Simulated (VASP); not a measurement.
# Zn3SbP with PBE: from relaxation to properties, part 2 of 2

Wanted: the relaxed cell of Zn3SbP and its properties. The cell is invented: it takes the structure of a Materials Project entry for Ca3SbP (space group 221 there), with some of its atoms replaced by other elements, volume scaled by an estimate. It may not be a known or stable phase. Left out of this account: 1 further run (relaxation: a spoilt try).

VASP 6.6.1, plane waves and PAW; the level of theory is named at each step.

Still holding for the runs below: The k-mesh is coarse for a metal.

So far. Step 5 (Bands along the symmetry lines (PBE)): There is no gap at this level. Step 6 (Density of states (PBE)): The finer mesh and the other smearing move the Fermi level by -0.11 eV from the 5×5×5 run, one measure of the sampling error in the zero of the bands above. Of the states within 0.3 eV of the Fermi level, the largest shares in the PAW spheres are Sb p 19 %, Zn s 11 % and Zn p 6 %. The rest lies in smaller channels or between the spheres. The relaxed cell has a = 4.712 Å (conventional setting).

### Step 7. Field gradients at the nuclei (PBE)

Field gradients probe how far the charge around each nucleus departs from cubic symmetry; LASPH keeps the non-spherical terms inside the spheres.

INCAR

```
SYSTEM = Zn3SbP
PREC = Accurate
ENCUT = 400
EDIFF = 1E-07
NELM = 100
ISMEAR = -1
SIGMA = 0.05
LREAL = .FALSE.
ALGO = Normal
GGA = PE
NBANDS = 29
LORBIT = 11
LWAVE = .FALSE.
LCHARG = .FALSE.
KPAR = 2
LEFG = .TRUE.
LASPH = .TRUE.
```

POSCAR

```
Zn3SbP
1.0
    4.7122531492      0.0000000000      0.0000000000
    0.0000000000      4.7122531492      0.0000000000
    0.0000000000      0.0000000000      4.7122531492
Sb Zn P
1 3 1
Direct
    0.0000000000      0.0000000000      0.0000000000
    0.0000000000      0.5000000000      0.5000000000
    0.5000000000      0.0000000000      0.5000000000
    0.5000000000      0.5000000000      0.0000000000
    0.5000000000      0.5000000000      0.5000000000
```

KPOINTS

```
Automatic mesh
0
Gamma
5 5 5
0 0 0
```

Potentials, in the order of the species: Sb, Zn and P (PBE family, release 64).

Launch:

```sh
> mpirun -np 2 vasp_std
```

The job ended after 12 s (2 MPI ranks of Intel Xeon Platinum 8259CL at 2.50GHz (Skylake/Cascade Lake), shared host; peak memory 0.35 GiB; 23 s of CPU time).

Numbers from this step:

```
SCF cycles              : 15
bands                   : 29
irreducible k-points    : 10
free energy (TOTEN)     : -11.41 eV
energy at zero smearing : -11.39 eV
Fermi energy            : 3.894 eV
pressure                : -0.04218 GPa
```

Electric field gradients, by row:

| atom | Vxx (V/Å²) | Vyy (V/Å²) | Vzz (V/Å²) | asymmetry |
| --- | --- | --- | --- | --- |
| Sb1 | 0 | 0 | 0 | - |
| Zn2 | 40.55 | 40.55 | -81.09 | 0 |
| Zn3 | 40.55 | 40.55 | -81.09 | 0 |
| Zn4 | 40.55 | 40.55 | -81.09 | 0 |
| P5 | 0 | 0 | 0 | - |

The largest gradient, -81.09 V/Å², sits on Zn2 and like sites; times the quadrupole moment of a nucleus that has one, it gives the coupling that NMR and NQR see.

### Step 8. Band structure (TB-mBJ)

This step: TB-mBJ; plane waves and PAW (Sb, Zn, P); invented cell (VASP 6.6.1).

The mesh alone shows little of the dispersion and can miss band extrema, so KPOINTS_OPT adds a path through the symmetry points after the self-consistent cycle. TB-mBJ is a local potential fitted to gaps: it costs far less than a hybrid but gives no energy.

INCAR

```
SYSTEM = Zn3SbP
PREC = Accurate
ENCUT = 400
EDIFF = 1E-06
NELM = 150
ISMEAR = -1
SIGMA = 0.05
LREAL = .FALSE.
ALGO = Normal
METAGGA = MBJ
LASPH = .TRUE.
NBANDS = 38
LORBIT = 11
LWAVE = .FALSE.
LCHARG = .FALSE.
KPAR = 2
```

POSCAR is that of step 7.

KPOINTS is that of step 7.

KPOINTS_OPT

```
Line mode
16
Line-mode
Reciprocal
  0.00000000   0.00000000   0.00000000 GAMMA
  0.00000000   0.50000000   0.00000000 X

  0.00000000   0.50000000   0.00000000 X
  0.50000000   0.50000000   0.00000000 M

  0.50000000   0.50000000   0.00000000 M
  0.00000000   0.00000000   0.00000000 GAMMA

  0.00000000   0.00000000   0.00000000 GAMMA
  0.50000000   0.50000000   0.50000000 R

  0.50000000   0.50000000   0.50000000 R
  0.00000000   0.50000000   0.00000000 X

  0.50000000   0.50000000   0.00000000 M
  0.50000000   0.50000000   0.50000000 R
```

Launch:

```sh
> mpirun -np 2 vasp_std
```

Run time: 1.9 min. Hardware: 2 MPI ranks; peak memory 0.41 GiB; 3.7 min of CPU time.

This functional is a potential without an energy, so its energies, forces and stress mean nothing and are not read. The PAW data sets were made with PBE, which is usual practice but a small mismatch for other functionals.

This step gave:

* SCF cycles: 46
* bands: 38
* Fermi energy: 4.140 eV

The electronic bands at the labelled points (eV, zero at the Fermi level; # counts the bands kept):

| point | #19 | #20 | #21 | #22 | #23 | #24 | #25 | #26 |
| --- | --- | --- | --- | --- | --- | --- | --- | --- |
| Γ | -4.47 | -0.96 | -0.96 | -0.02 | -0.02 | -0.02 | 1.18 | 5.74 |
| 0.47 of the way | -4.19 | -1.76 | -0.74 | -0.25 | -0.25 | 0.94 | 2.99 | 3.83 |
| X | -3.80 | -2.85 | -0.69 | -0.69 | -0.38 | 2.55 | 4.00 | 4.54 |
| 0.47 of the way | -3.60 | -1.70 | -0.74 | -0.37 | 0.46 | 2.66 | 2.86 | 3.45 |
| M | -3.34 | -0.62 | -0.24 | -0.24 | 0.22 | 1.20 | 2.48 | 2.48 |
| 0.47 of the way | -3.83 | -1.94 | -0.28 | -0.25 | 0.48 | 2.03 | 2.07 | 3.27 |
| Γ | -4.47 | -0.96 | -0.96 | -0.02 | -0.02 | -0.02 | 1.18 | 5.74 |
| 0.53 of the way | -4.54 | -1.33 | -1.33 | -0.40 | 1.76 | 1.76 | 2.22 | 4.18 |
| R | -4.68 | -3.00 | -3.00 | -3.00 | 4.81 | 4.81 | 4.81 | 5.88 |
| 0.47 of the way | -4.42 | -2.24 | -1.18 | -0.46 | 1.70 | 1.84 | 2.64 | 5.02 |
| X | -3.80 | -2.85 | -0.69 | -0.69 | -0.38 | 2.55 | 4.00 | 4.54 |
| jump to M | -3.34 | -0.62 | -0.24 | -0.24 | 0.22 | 1.20 | 2.48 | 2.48 |
| 0.47 of the way | -4.19 | -1.78 | -1.59 | -1.59 | 1.36 | 3.62 | 3.62 | 3.78 |
| R | -4.68 | -3.00 | -3.00 | -3.00 | 4.81 | 4.81 | 4.81 | 5.88 |

Of the projections kept (Sb, Zn, P), the largest for each band there; the rest of the weight can lie on other orbitals:

| point | #19 | #20 | #21 | #22 | #23 | #24 | #25 | #26 |
| --- | --- | --- | --- | --- | --- | --- | --- | --- |
| Γ | P 0.56 | Zn 0.98 | Zn 0.98 | Sb 0.67 | Sb 0.67 | Sb 0.67 | Zn 0.47 | Zn 1.00 |
| X | P 0.56 | Zn 0.47 | Sb 0.74 | Sb 0.74 | Zn 1.00 | Zn 0.83 | Zn 0.60 | P 0.48 |
| M | P 0.55 | Zn 0.84 | Sb 0.46 | Sb 0.46 | Sb 0.89 | Zn 0.63 | Zn 0.90 | Zn 0.90 |
| Γ | P 0.56 | Zn 0.98 | Zn 0.98 | Sb 0.67 | Sb 0.67 | Sb 0.67 | Zn 0.47 | Zn 1.00 |
| R | Zn 0.79 | Sb 0.60 | Sb 0.60 | Sb 0.60 | P 0.53 | P 0.53 | P 0.53 | Zn 1.00 |
| X | P 0.56 | Zn 0.47 | Sb 0.74 | Sb 0.74 | Zn 1.00 | Zn 0.83 | Zn 0.60 | P 0.48 |

There is no gap at this level.

### Step 9. Results

| Property | Result |
| --- | --- |
| relaxed volume | 20.93 Å³/atom |
| relaxed conventional cell a, b, c | 4.712, 4.712, 4.712 Å |
| space group after relaxing, within 0.02 Å | Pm-3m (No. 221) |
| band gap | none, a metal |
| DOS at the Fermi level | 5.54 states/eV/cell |
| largest field gradient Vzz | -81.09 V/Å² on Zn2 |
| band gap (TB-mBJ) | none, a metal |

With PBE, Zn3SbP relaxes to 20.93 Å³/atom in space group Pm-3m (held by the symmetry of the run) and comes out as a metal. Bands along the symmetry lines (PBE): Of the bands kept, 3 cross the Fermi level on this path. Band structure (TB-mBJ): Of the bands kept, 3 cross the Fermi level on this path. The other levels ran on the cell relaxed with PBE, and without spin-orbit coupling unless named. Spin-orbit coupling is left out, and with elements this heavy it would split and shift bands near the Fermi level. The k-sampling is coarse for a metal, so the Fermi level, pressures and the shape of the cell carry errors. No search among competing phases was made. All values are for a static lattice at zero temperature.

[Lines on the potential files, build, host, timing and source positions are cut from VASP's logs without a mark.]

[Logs are printed without paths, hosts, clocks, repeated set-up lines and the standing remarks that a program may print on its own settings, such as how far it seeks lower states.]

[Hosts, paths, dates, database ids (printed as entryN), source tags and the programs' standing remarks are cut or masked in the printed files.]

[A measured line is paired with the nearest computed mode of its activity, which favours agreement.]

[In band tables of VASP the shares of atoms and orbitals are scaled to a sum of 1 inside the atoms' spheres.]
